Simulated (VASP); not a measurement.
# EuO (Fm-3m) in VASP: single point with PBE

Aim: the single point of EuO with PBE.

All numbers are computed with VASP 6.6.1; they aren't measurements. Logs are shortened: lines on timing, memory, paths and dates and some standing lists are left out, and cuts for length are marked.

**1. The cell of the first run**

It takes space group Fm-3m (No. 225, cubic). The conventional cell has a = 5.144 Å, b = 5.144 Å, c = 5.144 Å, α = 90.00°, β = 90.00°, γ = 90.00°. Eu (site symmetry m-3m) has 6 O at 2.57 Å within 3.4 Å. Within 3.4 Å of O (site symmetry m-3m) lie 6 Eu at 2.57 Å.

**2. Single point, PBE, collinear spin, antiferromagnetic start**

File INCAR:

```
SYSTEM = EuO
  PREC = Accurate
  ENCUT = 520
  EDIFF = 1E-7
  ISMEAR = -1
  SIGMA = 0.05
  LREAL = .FALSE.
  LASPH = .TRUE.
  NELM = 150
  ALGO = Normal
  ISIF = 2
  LWAVE = .FALSE.
  LCHARG = .FALSE.
  ISPIN = 2
  MAGMOM = 7 -7 0 0
  LORBIT = 11
  LMAXMIX = 6
  GGA = PE
  NBANDS = 35
```

File KPOINTS:

```
regular mesh
0
G
  10 10 5
  0 0 0
```

File POSCAR:

```
EuO
1.0
    0.0000000000      2.5719500000      2.5719500000
    2.5719500000      0.0000000000      2.5719500000
    5.1439000000      5.1439000000      0.0000000000
Eu O
2 2
Direct
    0.0000000000      0.0000000000      0.0000000000
    0.0000000000      0.0000000000      0.5000000000
    0.5000000000      0.5000000000      0.2500000000
    0.5000000000      0.5000000000      0.7500000000
```

Potentials or basis: VASP PAW PBE potentials, release 64 (Eu, O).

Started as:

```console
> cat potpaw_PBE.64/Eu/POTCAR potpaw_PBE.64/O/POTCAR > POTCAR
> mpirun -np 1 vasp_std > vasp.out
```

OUTCAR:

```text
SYSTEM = EuO
   PREC = Accurate
   ENCUT = 520
   EDIFF = 1E-7
   ISMEAR = -1
   LREAL = .FALSE.
   LASPH = .TRUE.
   NELM = 150
   ISIF = 2
   ISPIN = 2
   LORBIT = 11
   GGA = PE

 ion  position               nearest neighbor table
   1  0.000  0.000  0.000-   4 2.57   3 2.57   4 2.57   3 2.57   4 2.57   3 2.57
   2  0.000  0.000  0.500-   3 2.57   3 2.57   4 2.57   3 2.57   4 2.57   4 2.57
   3  0.500  0.500  0.250-   1 2.57   1 2.57   2 2.57   1 2.57   2 2.57   2 2.57
   4  0.500  0.500  0.750-   2 2.57   1 2.57   2 2.57   1 2.57   2 2.57   1 2.57

  LATTYP: Found a trigonal (rhomboedric) cell.
 ALAT       =     6.2999651440
 COS(alpha) =     0.8333333333

  Lattice vectors:

 A1 = (   5.1439000000,   2.5719500000,  -2.5719500000)
 A2 = (   2.5719500000,   2.5719500000,  -5.1439000000)
 A3 = (   2.5719500000,   5.1439000000,  -2.5719500000)

Analysis of symmetry for initial positions (statically):
=====================================================================
 Subroutine PRICEL returns following result:

  LATTYP: Found a face centered cubic cell.
 ALAT       =     5.1439000000
[... 12 lines left out ...]
 Subroutine GETGRP returns: Found 12 space group operations
 (whereof 12 operations were pure point group operations)
 out of a pool of 12 trial point group operations.

The static configuration has the point symmetry D_3d.

Analysis of symmetry for dynamics (positions and initial velocities):
=====================================================================
 Subroutine PRICEL returns following result:

  LATTYP: Found a face centered cubic cell.
 ALAT       =     5.1439000000
[... 12 lines left out ...]
 Subroutine GETGRP returns: Found 12 space group operations
 (whereof 12 operations were pure point group operations)
 out of a pool of 12 trial point group operations.

The dynamic configuration has the point symmetry D_3d.

Analysis of structural, dynamic, and magnetic symmetry:
=====================================================================
 Subroutine PRICEL returns following result:

  LATTYP: Found a face centered cubic cell.
 ALAT       =     5.1439000000
[... 12 lines left out ...]
 Subroutine GETGRP returns: Found 12 space group operations
 (whereof 12 operations were pure point group operations)
 out of a pool of 12 trial point group operations.

The overall configuration has the point symmetry D_3d.

 Subroutine INISYM returns: Found 12 space group operations
 (whereof 12 operations are pure point group operations),
 and found     2 'primitive' translations

----------------------------------------------------------------------------------------

                                     Primitive cell

  volume of cell :      34.0265

  direct lattice vectors                    reciprocal lattice vectors
     0.000000000  2.571950000  2.571950000    -0.194405023  0.194405023  0.194405023
     2.571950000  0.000000000  2.571950000     0.194405023 -0.194405023  0.194405023
     2.571950000  2.571950000  0.000000000     0.194405023  0.194405023 -0.194405023

  length of vectors
     3.637286572  3.637286572  3.637286572     0.336719378  0.336719378  0.336719378

  position of ions in fractional coordinates (direct lattice)
     0.000000000  0.000000000  0.000000000
     0.500000000  0.500000000  0.500000000

  ion indices of the primitive-cell ions
   primitive index   ion index
                 1           1
                 2           3

----------------------------------------------------------------------------------------

 KPOINTS: regular mesh

Automatic generation of k-mesh.
 Grid dimensions read from file:
 generate k-points for:   10   10    5

 Generating k-lattice:

[... 25 lines left out ...]
|                                                                             |
|     Results are often still useful ...                                      |
|                                                                             |
 -----------------------------------------------------------------------------

 Subroutine IBZKPT returns following result:
 ===========================================

 Found     58 irreducible k-points:

 Following reciprocal coordinates:
            Coordinates               Weight
  0.000000  0.000000  0.000000      1.000000
  0.100000  0.000000  0.000000      6.000000
  0.200000  0.000000  0.000000      6.000000
  0.300000  0.000000  0.000000      6.000000
  0.400000  0.000000  0.000000      6.000000
  0.500000  0.000000  0.000000      3.000000
[... 16 lines left out ...]
  0.300000  0.300000  0.000000      6.000000
  0.400000  0.300000  0.000000     12.000000
 [... further k-points ...]
   k-points           NKPTS =     58   k-points in BZ     NKDIM =     58   number of bands    NBANDS=     35
   number of dos      NEDOS =    301   number of ions     NIONS =      4
   total plane-waves  NPLWV =  42336
   dimension x,y,z NGX =    28 NGY =   28 NGZ =   54
   dimension x,y,z NGXF=    56 NGYF=   56 NGZF=  108
   ions per type =               2   2
   NGX,Y,Z   is equivalent  to a cutoff of  12.80, 12.80, 12.34 a.u.
   NGXF,Y,Z  is equivalent  to a cutoff of  25.60, 25.60, 24.68 a.u.
 SYSTEM =  EuO
   PREC   = accura    normal or accurate (medium, high low for compatibility)
   ISTART =      0    job   : 0-new  1-cont  2-samecut
   ICHARG =      2    charge: 1-file 2-atom 10-const
   ISPIN  =      2    spin polarized calculation?
   LNONCOLLINEAR =      F non collinear calculations
   LSORBIT =      F    spin-orbit coupling
   LASPH  =      T    aspherical Exc in radial PAW
   ENCUT  =  520.0 eV  38.22 Ry    6.18 a.u.   6.76  6.76 13.53*2*pi/ulx,y,z
   NELM   =    150;   NELMIN=  2; NELMDL= -5     # of ELM steps
   EDIFF  = 0.1E-06   stopping-criterion for ELM
   LREAL  =      F    real-space projection
   EDIFFG = 0.1E-05   stopping-criterion for IOM
   NSW    =      0    number of steps for IOM
   IBRION =     -1    ionic relax: 0-MD 1-quasi-New 2-CG
   NFREE  =      0    steps in history (QN), initial steepest desc. (CG)
   ISIF   =      2    stress and relaxation
   ISYM   =      2    0-nonsym 1-usesym 2-fastsym
   POTIM  = 0.5000    time-step for ionic-motion
   TEBEG  =    0.0;   TEEND  =   0.0 temperature during run
   PSTRESS=    0.0 pullay stress
   NELECT =      46.0000    total number of electrons
   NUPDOWN=      -1.0000    fix difference up-down
   EMIN   =  10.00;   EMAX   =-10.00  energy-range for DOS
   EFERMI =   0.00;   METHOD = LEGACY
   ISMEAR =    -1;   SIGMA  =   0.05  broadening in eV -4-tet -1-fermi 0-gaus
   EFERMI_NEDOS =   21; number of points for ismear=-14 and -15
   IALGO  =     38    algorithm
   IMIX   =      4    mixing-type and parameters
     AMIX     =   0.40;   BMIX     =  1.00
     AMIX_MAG =   1.60;   BMIX_MAG =  1.00
  volume/ion in A,a.u.               =      17.01       114.81
  Fermi-wavevector in a.u.,A,eV,Ry     =   1.436740  2.715045 28.085452  2.064223
  Thomas-Fermi vector in A             =   2.555895
   LORBIT       =     11    0 simple, 1 ext, 2 COOP (PROOUT), +10 PAW based schemes
   GGA     = PE    functional components
   LHFCALC =     F    Hartree Fock is set to
   AEXX    =    0.0000 exact exchange contribution
   IVDW    =     0    specifies the selected vdW correction
   LEPSILON=     F    determine dielectric tensor
   LRPA    =     F    only Hartree local field effects (RPA)
 spin polarized calculation
  energy-cutoff  :      520.00
  volume of cell :       68.05
 maximum number of plane-waves:      1853
   NGX = 13   NGY = 13   NGZ = 27

 number of electron      46.0000000 magnetization       0.0000000

 number of electron      46.0000000 magnetization      -0.0000000

 Free energy of the ion-electron system (eV)
  ---------------------------------------------------
  ext. energy  EPLUGINS =         0.00000000
  ---------------------------------------------------
  free energy    TOTEN  =       -43.95082141 eV

  energy without entropy =      -43.91694305  energy(sigma->0) =      -43.93388223

 E-fermi :   4.6741     XC(G=0): -10.8800

 val. band max:        4.6593043965   @ k =   0.5000   0.1000   0.0000
 cond. band min:       4.7307345186   @ k =   0.4000   0.4000   0.2000
 fundamental gap:      0.0714301221
 Fermi energy:         4.6741368654

 spin component 1

 k-point     1 :       0.0000    0.0000    0.0000
  band No.  band energies     occupation
      1     -36.7650      1.00000
      2     -33.7446      1.00000
      3     -16.5255      1.00000
      4     -15.2476      1.00000
      5     -15.2476      1.00000
      6     -14.0749      1.00000
[... 901 lines left out ...]
     34       9.3501      0.00000
     35       9.8372      0.00000

 [... further k-points ...]

 spin component 2

 k-point     1 :       0.0000    0.0000    0.0000
  band No.  band energies     occupation
      1     -36.7650      1.00000
      2     -33.7446      1.00000
      3     -16.5255      1.00000
      4     -15.2476      1.00000
      5     -15.2476      1.00000
      6     -14.0749      1.00000
[... 901 lines left out ...]
     34       9.3501      0.00000
     35       9.8284      0.00000

 [... further k-points ...]
[... 5 lines left out ...]
  --------------------------------------------------------------------------------------
  -------------------------------------------------------------------------------------
  Total       -1.9910283     -1.9910283     -1.9910283      0.1239422     -0.1239422     -0.1239422
  in kB      -46.8749122    -46.8749122    -46.8749122      2.9179784     -2.9179784     -2.9179784
  external PRESSURE =     -46.8749122 kB  Pullay stress =       0.0000000 kB

 VOLUME and BASIS-vectors are now :
 -----------------------------------------------------------------------------
  energy-cutoff  :      520.00
  volume of cell :       68.05
      direct lattice vectors                 reciprocal lattice vectors
     0.000000000  2.571950000  2.571950000    -0.194405023  0.194405023  0.194405023
     2.571950000  0.000000000  2.571950000     0.194405023 -0.194405023  0.194405023
     5.143900000  5.143900000  0.000000000     0.097202512  0.097202512 -0.097202512

 POSITION                                       TOTAL-FORCE (eV/Angst)
 -----------------------------------------------------------------------------------
      0.00000      0.00000      0.00000         0.000000      0.000000     -0.000000
      2.57195      2.57195      0.00000         0.000000      0.000000     -0.000000
      2.57195      2.57195      2.57195         0.000000      0.000000      0.000000
      5.14390      5.14390      2.57195        -0.000000     -0.000000      0.000000
 -----------------------------------------------------------------------------------
    total drift:                                0.000000      0.000000      0.000000

  FREE ENERGIE OF THE ION-ELECTRON SYSTEM (eV)
  ---------------------------------------------------
  free  energy   TOTEN  =       -43.9508214056 eV

  energy  without entropy=      -43.9169430549  energy(sigma->0) =      -43.93388223

 total charge

# of ion       s       p       d       f       tot
--------------------------------------------------
    1        2.030   5.765   0.386   6.615  14.796
    2        2.030   5.765   0.386   6.615  14.796
    3        1.554   3.391   0.000   0.000   4.946
    4        1.554   3.391   0.000   0.000   4.946
--------------------------------------------------
tot          7.168  18.312   0.772  13.231  39.483

 magnetization (x)

# of ion       s       p       d       f       tot
--------------------------------------------------
    1       -0.014  -0.110   0.066   6.557   6.499
    2        0.014   0.110  -0.066  -6.557  -6.499
    3        0.000   0.000   0.000   0.000   0.000
    4        0.000   0.000   0.000   0.000   0.000
--------------------------------------------------
tot          0.000   0.000   0.000   0.000   0.000
```

Wall time 7.9 min (1 thread of AMD EPYC 7R13 (Zen 3), shared host); peak memory 0.35 GiB.

Results:

```
Free energy                                           : -43.9508 eV
Pressure                                              : -4.7 GPa
Band gap on the k mesh                                : zero (filled and empty bands overlap)
Net moment                                            : 0.00 μB per cell
Site moments                                          : Eu +6.50, -6.50; O +0.00 μB
Valence electrons inside the program's atomic spheres : Eu 14.80; O 4.95
```

Caveat: spin-orbit coupling is left out, which moves the levels of the heavy elements; semilocal functionals describe open f shells poorly, which spoils levels, moments and volumes.
